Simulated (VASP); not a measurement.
SbPb: single point with LDA

Crystal: SbPb.

```xyz
2
Lattice="2.0758 -2.6803 0.0000 2.0758 2.6803 0.0000 0.0000 0.0000 5.4535" Properties=species:S:1:pos:R:3 pbc="T T T"
Pb    0.0000    0.0000    0.0000
Sb    2.0758    0.0000    2.7267
```

The cell comes from a database or a generator and needn't be the stable form of this composition.

```yaml
Program: VASP 6.6.1
Task: single point
Functional: LDA
Potentials_or_basis: VASP PAW LDA potentials, release 64 (Pb_d, Sb)
Cutoff: 520 eV
k_mesh: 8 × 8 × 5
Occupations: gaussian, width 0.02 eV
Spin: no spin polarisation
Further_INCAR_settings: ALGO = Normal; EDIFF = 1e-07
```

```
Pressure               : -4.7 GPa
Band gap on the k mesh : none (metal or under the smearing width)
```

Stress tensor (GPa, compression positive):
```
-4.63  0.00  0.00
 0.00 -5.48  0.00
 0.00  0.00 -3.91
```

Levels at points of the mesh, in eV from the Fermi level:
| k point | band 8 | band 9 | band 10 | band 11 | band 12 | band 13 |
| --- | --- | --- | --- | --- | --- | --- |
| (0.00, 0.00, 0.00) | -4.43 | 1.68 | 3.04 | 5.93 | 6.13 | 6.14 |
| (0.50, 0.00, 0.00) | -2.95 | -2.22 | -1.05 | -0.22 | 2.97 | 4.54 |
| (0.50, 0.50, 0.00) | -4.41 | -2.09 | -0.74 | -0.64 | 1.89 | 3.56 |

It took 33 s on 1 thread of Intel(R) Xeon(R) Platinum 8488C (Sapphire Rapids) (shared host), peak memory 0.18 GiB.

Spin-orbit coupling is left out, which matters for the levels of Pb, Sb.
